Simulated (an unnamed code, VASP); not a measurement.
# Rb2PdC2 in two plane-wave programs

One calculation is typed for both programs; each brings its own data sets and cutoff. How far apart do they land?

Calculated with the unnamed code; plane waves, with VASP 6.6.1 beside it; relaxation of cell and atoms at PBEsol.

### 1. The starting structure

The structure is trigonal, space group P-3m1 (No. 164). Conventional cell: a = 5.358 Å, b = 5.358 Å, c = 5.289 Å, α = 90.00°, β = 90.00°, γ = 120.00°. Pd has 4 C at 2.01 to 3.27 Å and 6 Rb at 3.42 Å nearest. Rb has 6 C at 3.14 to 3.58 Å and 3 Pd at 3.42 Å nearest. Nearest to C lie 1 C at 1.26 Å and 2 Pd at 2.01 to 3.27 Å and 6 Rb at 3.14 to 3.58 Å. Farther neighbours are not listed.

Coordinates:

```
Pd Rb C
1.0
     5.35810    0.00000    0.00000
    -2.67905    4.64025    0.00000
     0.00000    0.00000    5.28880
Pd Rb C
1 2 2
Direct
  0.00000 0.00000 0.00000
  0.66667 0.33333 0.72250
  0.33333 0.66667 0.27750
  0.00000 0.00000 0.61910
  0.00000 0.00000 0.38090
```

### 2. VASP: relaxation of cell and atoms, PBEsol

The relaxed volume is the usual yardstick between codes: its relative difference is about their pressure difference at one cell divided by the bulk modulus.

Lines of VASP's logs that name or quote its potential files are left out.

Contents of INCAR:

```
SYSTEM = Rb2PdC2
PREC = Accurate
ENCUT = 520
EDIFF = 1E-06
NELM = 120
ISMEAR = 0
SIGMA = 0.1
LREAL = .FALSE.
ALGO = Normal
GGA = PS
NBANDS = 22
LORBIT = 11
LWAVE = .FALSE.
LCHARG = .FALSE.
KPAR = 3
IBRION = 2
NSW = 40
ISIF = 3
EDIFFG = -0.02
POTIM = 0.4
```

Contents of POSCAR:

```
Rb2PdC2
1.0
    5.3581000000      0.0000000000      0.0000000000
   -2.6790500000      4.6402507160      0.0000000000
    0.0000000000      0.0000000000      5.2888000000
Pd Rb C
1 2 2
Direct
    0.0000000000      0.0000000000      0.0000000000
    0.6666666667      0.3333333333      0.7225000000
    0.3333333333      0.6666666667      0.2775000000
    0.0000000000      0.0000000000      0.6191000000
    0.0000000000      0.0000000000      0.3809000000
```

Contents of KPOINTS:

```
Automatic mesh
0
Gamma
4 4 4
0 0 0
```

PAW data sets: Pd, Rb_pv and C (PBE family, release 64).

The run is started by

```bash
$ mpirun -np 3 vasp_std
```

Numbers of over 12 decimals in the logs are rounded to 6 here.

The log of the run:

```text
[banner, memory and clock lines left out]
running    3 mpi-ranks, on    1 nodes
 distrk:  each k-point on    1 cores,    3 groups
 distr:  one band on    1 cores,    1 groups

 POSCAR found type information on POSCAR PdRbC
 POSCAR found :  3 types and       5 ions
|                                                                             |
|               ----> ADVICE to this user running VASP <----                  |
|                                                                             |
|     You enforced a specific xc type in the INCAR file but a different       |
|     [... a line on the potential file left out ...]
|     I HOPE YOU KNOW WHAT YOU ARE DOING!                                     |
|                                                                             |

 LDA part: xc-table for (Slater+PW92), standard interpolation
 POSCAR, INCAR and KPOINTS ok, starting setup
 FFT: planning ... GRIDC
 FFT: planning ... GRID_SOFT
 FFT: planning ... GRID
 WAVECAR not read
 entering main loop
       N       E                     dE             d eps       ncg     rms          rms(c)
DAV:   1     0.159415441802E+03    0.15942E+03   -0.13463E+04   572   0.124E+03
DAV:   2    -0.202900345146E+02   -0.17971E+03   -0.16890E+03   738   0.266E+02
DAV:   3    -0.309382242320E+02   -0.10648E+02   -0.10524E+02   716   0.560E+01
DAV:   4    -0.311410560024E+02   -0.20283E+00   -0.20253E+00   650   0.858E+00
DAV:   5    -0.311454062984E+02   -0.43503E-02   -0.43491E-02   694   0.132E+00    0.128E+01
DAV:   6    -0.271804434521E+02    0.39650E+01   -0.89742E+00   656   0.194E+01    0.638E+00
DAV:   7    -0.268482834010E+02    0.33216E+00   -0.31653E+00   698   0.103E+01    0.450E+00
DAV:   8    -0.267875119370E+02    0.60771E-01   -0.25375E-01   686   0.395E+00    0.223E+00
DAV:   9    -0.267692492263E+02    0.18263E-01   -0.52145E-02   644   0.148E+00    0.311E-01
DAV:  10    -0.267711157704E+02   -0.18665E-02   -0.59895E-03   716   0.490E-01    0.201E-01
DAV:  11    -0.267721328904E+02   -0.10171E-02   -0.15670E-03   692   0.216E-01    0.473E-02
DAV:  12    -0.267721653383E+02   -0.32448E-04   -0.29393E-04   686   0.107E-01    0.227E-02
DAV:  13    -0.267722122960E+02   -0.46958E-04   -0.81389E-05   614   0.533E-02    0.695E-03
DAV:  14    -0.267722153767E+02   -0.30807E-05   -0.80126E-06   726   0.187E-02    0.373E-03
DAV:  15    -0.267722158411E+02   -0.46434E-06   -0.35460E-06   656   0.112E-02
   1 F= -.26772216E+02 E0= -.26772216E+02  d E =-.267722E+02
[...]
2 F= -.26631418E+02 E0= -.26631418E+02  d E =0.140798E+00
[...]
3 F= -.26782664E+02 E0= -.26782664E+02  d E =-.104486E-01
[...]
4 F= -.26787481E+02 E0= -.26787481E+02  d E =-.481614E-02
 trial-energy change:   -0.004816  1 .order   -0.004587   -0.017934    0.008760
 step:   0.5735(harm=  0.5642)  dis= 0.00297  next Energy=   -26.788862 (dE=-0.620E-02)
 bond charge predicted
       N       E                     dE             d eps       ncg     rms          rms(c)
DAV:   1    -0.267927980591E+02   -0.53177E-02   -0.12480E-01   656   0.248E+00    0.444E-01
DAV:   2    -0.267899398520E+02    0.28582E-02   -0.16988E-02   656   0.106E+00    0.213E-01
DAV:   3    -0.267891551604E+02    0.78469E-03   -0.22546E-03   698   0.424E-01    0.116E-01
DAV:   4    -0.267888924248E+02    0.26274E-03   -0.61119E-04   698   0.160E-01    0.439E-02
DAV:   5    -0.267888882414E+02    0.41833E-05   -0.67072E-05   656   0.658E-02    0.166E-02
DAV:   6    -0.267888835919E+02    0.46496E-05   -0.11277E-05   692   0.283E-02    0.298E-03
DAV:   7    -0.267888836219E+02   -0.30015E-07   -0.55393E-07   376   0.494E-03
   5 F= -.26788884E+02 E0= -.26788884E+02  d E =-.621919E-02
 curvature:  -0.33 expect dE=-0.269E-04 dE for cont linesearch -0.246E-09
 trial: gam= 0.00134 g(F)=  0.116E-04 g(S)=  0.687E-04 ort = 0.432E-05 (trialstep = 0.787E+00)
 search vector abs. value=  0.804E-04
 reached required accuracy - stopping structural energy minimisation
```

Parts of OUTCAR (step 2):

```text
ion  position               nearest neighbor table
   1  0.000  0.000  0.000-   4 2.01   5 2.01   2 3.42   3 3.42   3 3.42   2 3.42   2 3.42   3 3.42

  LATTYP: Found a hexagonal cell.
 ALAT       =     5.3581000000
 C/A-ratio  =     0.9870663108

 Subroutine GETGRP returns: Found 12 space group operations
 (whereof 12 operations were pure point group operations)

The static configuration has the point symmetry D_3d.

 Found     13 irreducible k-points:

   k-points           NKPTS =     13   k-points in BZ     NKDIM =     13   number of bands    NBANDS=     22

   dimension x,y,z NGX =    40 NGY =   40 NGZ =   40
   dimension x,y,z NGXF=    80 NGYF=   80 NGZF=   80

   ENCUT  =  520.0 eV  38.22 Ry    6.18 a.u.   9.96  9.96  9.83*2*pi/ulx,y,z

   NELECT =      32.0000    total number of electrons

 k-points in reciprocal lattice and weights: Automatic mesh
   0.00000000  0.00000000  0.00000000       0.016
   0.25000000  0.00000000  0.00000000       0.094
   0.50000000  0.00000000  0.00000000       0.047
   0.25000000  0.25000000  0.00000000       0.094
   0.00000000  0.00000000  0.25000000       0.031
   0.25000000  0.00000000  0.25000000       0.094
   0.00000000  0.25000000  0.25000000       0.094
   0.50000000  0.00000000  0.25000000       0.094
   0.25000000  0.25000000  0.25000000       0.188
   0.00000000  0.00000000  0.50000000       0.016
   0.25000000  0.00000000  0.50000000       0.094
   0.50000000  0.00000000  0.50000000       0.047
   0.25000000  0.25000000  0.50000000       0.094

 average (electrostatic) potential at core
       1 -79.4000       2 -14.4509       3 -14.4509       4 -53.7288       5 -53.7288

 E-fermi :   0.2518

 k-point     1 :       0.0000    0.0000    0.0000
  band No.  band energies     occupation
    ...
     12      -2.2192      2.00000
     13      -2.2192      2.00000
     14      -1.7116      2.00000
     15      -1.4016      2.00000
     16      -1.4016      2.00000
     17       3.4566      0.00000
     18       3.4885      0.00000
     19       4.7808      0.00000
     20       4.7808      0.00000
     21       4.9178      0.00000
    ...

 k-point     2 :       0.2500    0.0000    0.0000
  band No.  band energies     occupation
    ...
     12      -2.2382      2.00000
     13      -2.1886      2.00000
     14      -1.4311      2.00000
     15      -1.3813      2.00000
     16      -1.1924      2.00000
     17       2.5523      0.00000
     18       3.1436      0.00000
     19       4.2735      0.00000
     20       5.0847      0.00000
     21       5.2539      0.00000
    ...

 k-point     3 :       0.5000    0.0000    0.0000
  band No.  band energies     occupation
    ...
     12      -2.2575      2.00000
     13      -2.1582      2.00000
     14      -1.4903      2.00000
     15      -1.3669      2.00000
     16      -0.8007      2.00000
     17       2.0690      0.00000
     18       2.9419      0.00000
     19       3.9739      0.00000
     20       4.9396      0.00000
     21       5.3494      0.00000
    ...

  Total        0.0667197      0.0667197     -0.0018783      0.0000000      0.0000000     -0.0000000
  in kB        0.8202904      0.8202904     -0.0230934      0.0000000      0.0000000     -0.0000000
  external PRESSURE =       0.5391625 kB  Pullay stress =       0.0000000 kB

  energy-cutoff  :      520.00
  volume of cell :      130.32
      direct lattice vectors                 reciprocal lattice vectors
     5.357714159  0.000000000  0.000000000     0.186646762  0.107760558 -0.000000000
    -2.678857079  4.639916568 -0.000000000     0.000000000  0.215521117 -0.000000000
     0.000000000  0.000000000  5.242122743    -0.000000000  0.000000000  0.190762416

 POSITION                                       TOTAL-FORCE (eV/Angst)
 -----------------------------------------------------------------------------------
      0.00000      0.00000      0.00000        -0.000000      0.000000      0.000000
      2.67886      1.54664      3.78733        -0.000000     -0.000000     -0.012031
     -0.00000      3.09328      1.45480         0.000000      0.000000      0.012031
      0.00000      0.00000      3.25699        -0.000000     -0.000000     -0.002407
      2.67886      4.63992      1.98513         0.000000      0.000000      0.002407
 -----------------------------------------------------------------------------------
    total drift:                                0.000000     -0.000000     -0.000000

  FREE ENERGIE OF THE ION-ELECTRON SYSTEM (eV)
  ---------------------------------------------------
  free  energy   TOTEN  =       -26.7888836219 eV

  energy  without entropy=      -26.7888836219  energy(sigma->0) =      -26.78888362

 reached required accuracy - stopping structural energy minimisation

 total charge
# of ion       s       p       d       tot
------------------------------------------
    1        0.613   0.472   8.621   9.707
    2        0.094   6.038   0.094   6.227
    3        0.094   6.038   0.094   6.227
    4        0.907   1.587   0.000   2.495
    5        0.907   1.587   0.000   2.495
--------------------------------------------------
tot          2.616  15.723   8.810  27.150

[... 3 further parts left out ...]
```

The run keeps the 12 symmetry operations of its start, so it cannot find a distortion of lower symmetry.

### 3. The unnamed code: relaxation of cell and atoms, PBEsol

The unnamed code runs on its default PAW (the set named soft_2) files.

The same cell, functional, mesh and smearing now go to the unnamed code, which takes its cutoff from its data sets.

Contents of input.yaml:

```yaml
crystal:
  lattice:
    - [5.3581, 0.0, 0.0]
    - [-2.67905, 4.640250716, 0.0]
    - [0.0, 0.0, 5.2888]
  atoms:
    - { symbol: Pd, position: [0.0, 0.0, 0.0] }
    - { symbol: Rb, position: [0.6666666667, 0.3333333333, 0.7225] }
    - { symbol: Rb, position: [0.3333333333, 0.6666666667, 0.2775] }
    - { symbol: C, position: [0.0, 0.0, 0.6191] }
    - { symbol: C, position: [0.0, 0.0, 0.3809] }
hamiltonian:
  xc: pbesol
  pseudopotentials: { kind: paw }
kpoints:
  mp_grid: { grid: [4, 4, 4] }
scf:
  occupations: { method: gaussian, width: 0.1 }
relax:
  f_tol: 0.01
  max_steps: 60
  cell: { stress_tol: 0.05 }
output:
  forces: true
  stress: true
```

The run is started by

```bash
$ dft run input.yaml --threads 4 --pin off --max-ram 9216MiB --backend cpu --events-out ev --progress --plain --runs-dir out
```

The log of the run:

```text
Engine: dft, aarch64-unknown-linux-gnu
Pseudopotentials: kind: paw
Pseudopotential: Pd, paw, valence charge 18, recommended cutoff 420 eV (normal), Pd.paw
Pseudopotential: Rb, paw, valence charge 9, recommended cutoff 420 eV (normal), Rb.paw
Pseudopotential: C, paw, valence charge 4, recommended cutoff 420 eV (normal), C.paw
Functional definition: PBEsol
  exchange = pbesol_x
  correlation = pbesol_c
Crystal: 5 atoms, lattice volume = 131.495 Å³
Basis set: ecut = 420 eV, 2567 PW (Γ), exchange–correlation on 72×72×72 points (8 copies of the dense FFT grid, shifted against one another)
Bands: 27, of which v1, the nominal top of the filled ones, is band 22 counted from 1 (21 counted from 0)
Symmetry: 12 space group operations
Space group: P-3m1 (ITA 164), of the structure as read, at distance tolerance 5.1e-5 Å
k-points: 13 of 64
Non-local potential: Pd, projectors of the file, l = 0: 2, l = 1: 2, l = 2: 2, l = 3: 1
Non-local potential: Rb, projectors of the file, l = 0: 3, l = 1: 2, l = 2: 2
Non-local potential: C, projectors of the file, l = 0: 2, l = 1: 2, l = 2: 1
PAW form: soft (Blöchl's): semilocal exchange-correlation on the pseudo side does not see the compensation charge
PAW frozen core: Pd, regenerated for the run's functional, and the local potential with it (the file was generated under x = pbe(κ = 0.804, μ = 0.219515), c = pbe(β = 0.066725))
PAW frozen core: Rb, regenerated for the run's functional, and the local potential with it (the file was generated under x = pbe(κ = 0.804, μ = 0.219515), c = pbe(β = 0.066725))
PAW frozen core: C, regenerated for the run's functional, and the local potential with it (the file was generated under x = pbe(κ = 0.804, μ = 0.219515), c = pbe(β = 0.066725))
PAW one-centre angular grid: Pd, 590 points (default); XC on 64 Gauss nodes
PAW one-centre angular grid: Rb, 110 points (default); XC on 64 Gauss nodes
PAW one-centre angular grid: C, 110 points (default); XC on 64 Gauss nodes
Initial density: superposition of atomic densities (neutral atoms: chi_scale 0, normalization atom), corrected by the library's trained network
Initial wavefunctions: pseudopotential atomic-orbital guess
Functional: x = pbesol(κ = 0.804, μ = 0.123457), c = pbesol(β = 0.046)
SCF iter   1: F=—  HF=-13833.602815 eV  |F-HF|=—  |Δ(HF+E_count)|=         —  Δρ=5.40e-3  dr2=5.67e-2  ethr=1.77e-3  ⟨swp⟩=6.2  Hψ=1604  notcnv=0
preconditioner: auto → Resta (q_TF=auto, 2.273 Å⁻¹)  ε∞=4.3  [insulator: Δε(μ)=1.442 eV  Ē_g=10.016 eV  σ=0.100 eV  W_gap=1.00  n_scr=20 (ndim 8)  ℏωp=18.3 eV  f_vac=0.123  D(μ)=0.00/eV (n_scr^D=0)  ε∞_Penn≈4.3]
SCF iter   2: F=—  HF=-13833.592359 eV  |F-HF|=—  |Δ(HF+E_count)|=   1.05e-2  Δρ=2.25e-3  dr2=7.75e-3  ethr=1.29e-4  ⟨swp⟩=2.0  Hψ=573  notcnv=0  defer=1
SCF iter   3: F=—  HF=-13833.591515 eV  |F-HF|=—  |Δ(HF+E_count)|=   8.43e-4  Δρ=9.45e-4  dr2=1.77e-3  ethr=1.76e-5  ⟨swp⟩=2.0  Hψ=455  notcnv=0  defer=1
SCF iter   4: F=—  HF=-13833.591423 eV  |F-HF|=—  |Δ(HF+E_count)|=   9.25e-5  Δρ=3.54e-4  dr2=1.89e-4  ethr=4.02e-6  ⟨swp⟩=2.0  Hψ=402  notcnv=0  defer=1
SCF iter   5: F=—  HF=-13833.591500 eV  |F-HF|=—  |Δ(HF+E_count)|=   7.68e-5  Δρ=6.51e-5  dr2=1.02e-5  ethr=4.29e-7  ⟨swp⟩=2.1  Hψ=445  notcnv=0  defer=1
SCF iter   6: F=—  HF=-13833.591457 eV  |F-HF|=—  |Δ(HF+E_count)|=   4.33e-5  Δρ=2.20e-5  dr2=1.05e-6  ethr=2.31e-8  ⟨swp⟩=2.0  Hψ=530  notcnv=0  defer=1
SCF iter   7: F=-13833.591458 eV  HF=-13833.591458 eV  |F-HF|=1.36e-7  |Δ(HF+E_count)|=   1.47e-6  Δρ=5.10e-6  dr2=3.90e-8  ethr=2.27e-10  ⟨swp⟩=4.0  Hψ=1664  notcnv=0
SCF 1 converged in 7 iterations: F = -13833.591458 eV  dr2 = 3.90e-8
  greatest PAW one-centre occupation: 0.999 electrons in one spin orbital (limit 2), on the Pd atom at site 0 (counted from 0), in its partial waves of l = 0
relax step   1: F+E_penalty+E_count = -13833.59145812 eV  Δ(F+E_penalty+E_count) = +0.000e0 eV  max|allowed force component| = 9.974e-1 eV/Å  Δτ_max = 0.0000 Å  P = -0.641 GPa  Ω = 131.495 Å³  (7 SCF iters, dr2 threshold 1.00e-7 eV, accepted)
[...]
relax step   2: F+E_penalty+E_count = -13833.60739080 eV  Δ(F+E_penalty+E_count) = -1.593e-2 eV  max|allowed force component| = 2.781e-1 eV/Å  Δτ_max = 0.0072 Å  P = -0.167 GPa  Ω = 129.351 Å³  energy of the carried Pulay correction = +1.158e-3 eV  (6 SCF iters, dr2 threshold 5.00e-7 eV, accepted)
[...]
relax step   3: F+E_penalty+E_count = -13833.60910817 eV  Δ(F+E_penalty+E_count) = -1.717e-3 eV  max|allowed force component| = 1.742e-2 eV/Å  Δτ_max = 0.0072 Å  P = +0.033 GPa  Ω = 128.826 Å³  energy of the carried Pulay correction = +1.445e-3 eV  (5 SCF iters, dr2 threshold 5.00e-7 eV, accepted)
[...]
relax step   4: F+E_penalty+E_count = -13833.60906862 eV  Δ(F+E_penalty+E_count) = +3.955e-5 eV  max|allowed force component| = 1.610e-3 eV/Å  Δτ_max = 0.0020 Å  P = +0.003 GPa  Ω = 128.932 Å³  energy of the carried Pulay correction = +1.387e-3 eV  (6 SCF iters, dr2 threshold 1.90e-8 eV, accepted)
[...]
relax step   5: F+E_penalty+E_count = -13833.60779811 eV  Δ(F+E_penalty+E_count) = +1.271e-3 eV  max|allowed force component| = 7.876e-4 eV/Å  Δτ_max = 0.0000 Å  P = -0.010 GPa  Ω = 128.932 Å³  stress off target by 1.80e-2 GPa  SCF on the basis re-selected at this cell (its energy is not comparable with the rows above)  (5 SCF iters)
basis re-selected at this cell: Δ(F+E_penalty+E_count) = +1.271e-3 eV, ΔP = -0.013 GPa vs the last step (what re-selecting the basis moved, of the pressure what is left beyond the Pulay correction that the steps carried, after the strain that the cell walked since its last selection, with what the two solves' SCF thresholds leave and, on support functions, any second-order correction that the steps lacked; it is no m [...]
SCF converged after 5 iterations
Free energy (F): -13833.607798 eV
Harris-Foulkes:  -13833.607798 eV  (|F-HF|=4.00e-11)
Internal energy: -13833.607798 eV  (E = F + TS)
E sigma→0 (E₀):  -13833.607798 eV
Fermi energy:    6.259394 eV
--- Per-component energies (eV) ---
  E_band       = -520.875236
  E_kinetic    = 1074.985860
  E_local      = -4935.715889  (includes V_loc(G=0)·N_el)
  E_nonlocal   = 623.419384
  E_hartree    = 1868.309846
  E_xc         = -520.398205
  E_vxc        = -600.654186  (∫ρ·V_xc dr)
  E_paw        = -9013.672403  (= ΣΔE_a)
  E_vpaw       = -419.530284  (= ΣTr[D̂ρ^β])
  E_aug_tail   = 0.000213  (compensation charges beyond the density's cutoff)
  E_ewald      = -2931.128671
  E_core_change = 0.592067  (= ΣΔE_core)
  E_smearing   = -0.000000  (= −TS)
  E_closure    = 0.000000  (closes the sum)
  Σ components = -13833.607798   (vs F -13833.607798, Δ=0.00e0)
--- Forces (eV/Å), atoms counted from 1 ---
  atom   1  Pd     0.00000000     0.00000000     0.00000000
  atom   2  Rb     0.00000000    -0.00000000     0.00001113
  atom   3  Rb    -0.00000000     0.00000000    -0.00001113
  atom   4  C      0.00000000    -0.00000000    -0.00078764
  atom   5  C      0.00000000     0.00000000     0.00078764
  max |Σ_I F_I| component: 1.16e-18 eV/Å
--- Stress (GPa, compression-positive) ---
       -0.006004       0.000000       0.000000
       -0.000000      -0.006004       0.000000
        0.000000       0.000000      -0.018005
  P = ⅓ Tr σ = -0.0100 GPa (-0.100 kbar)
--- Relaxed structure (4 steps of the walk, 4 accepted, 1 SCFs on fresh bases) ---
  F+E_penalty+E_count = -13833.60779811 eV   max|allowed force component| = 7.876e-4 eV/Å   (the final SCF, on the basis selected at the relaxed cell)
  cell:  # Å, volume = 128.9316 Å³
    - [5.328841, 0, 2.807492313134172e-18]
    - [-2.664420, 4.614911, -1.403746156567088e-18]
    - [2.77118108018362e-18, 0, 5.242799]
  atoms:
    - { symbol: Pd, position: [0, 0, 0] }
    - { symbol: Rb, position: [0.666667, 0.333333, 0.721463] }
    - { symbol: Rb, position: [0.333333, 0.666667, 0.278537] }
    - { symbol: C, position: [0, 0, 0.621063] }
    - { symbol: C, position: [0, 0, 0.378937] }
```

The job ended after 4.3 s (4 threads of Arm Neoverse V2, shared host; peak memory 0.42 GiB).

### 4. Differences

Known differences besides the PAW data sets themselves: both relaxations stop at a tolerance, which leaves soft axes loose, and VASP keeps its plane-wave basis; the data sets hold 44 valence electrons in the unnamed code (default PAW (the set named soft_2) files) and 32 in VASP; the cutoff is 420 eV in the unnamed code and 520 eV in VASP; the unnamed code makes its cores anew for this functional, VASP keeps those of its PBE data sets; VASP leaves aspherical gradient terms in its spheres out (LASPH is not set), the unnamed code keeps them; the unnamed code adds a Pulay correction to the stress that steers its cell, VASP none. Total energies have different zeros and are not compared.

Compared:

| quantity | unnamed code | VASP | difference |
| --- | --- | --- | --- |
| volume (Å³) | 128.93 | 130.32 | -1.06 % |
| edge a after relaxation, in the typed setting (Å) | 5.329 | 5.358 | -0.54 % |
| edge c after relaxation, in the typed setting (Å) | 5.243 | 5.242 | +0.01 % |

The walks stopped with -0.01 GPa left in the unnamed code and 0.05 GPa in VASP; each walk ends within a tolerance, so the volume difference is uncertain by about these residues over the bulk modulus, most in soft cells.

### 5. Results

```
difference in volume (relaxation of cell and atoms, PBEsol) : -1.1 %
```

The difference in volume is -1.1 % (relaxation of cell and atoms, PBEsol), within the 1.2 % picked in this series as the mark of a large difference, as far as the stopping tolerances let one tell. How closely two codes agree says nothing of how well the functional describes the real material.

[Lines on the potential files, build, host, timing and source positions are cut from VASP's logs without a mark.]

[Logs are printed without paths, hosts, clocks, repeated set-up lines and the standing remarks that a program may print on its own settings, such as how far it seeks lower states.]

[Hosts, paths, dates, database ids (printed as entryN), source tags and the programs' standing remarks are cut or masked in the printed files.]
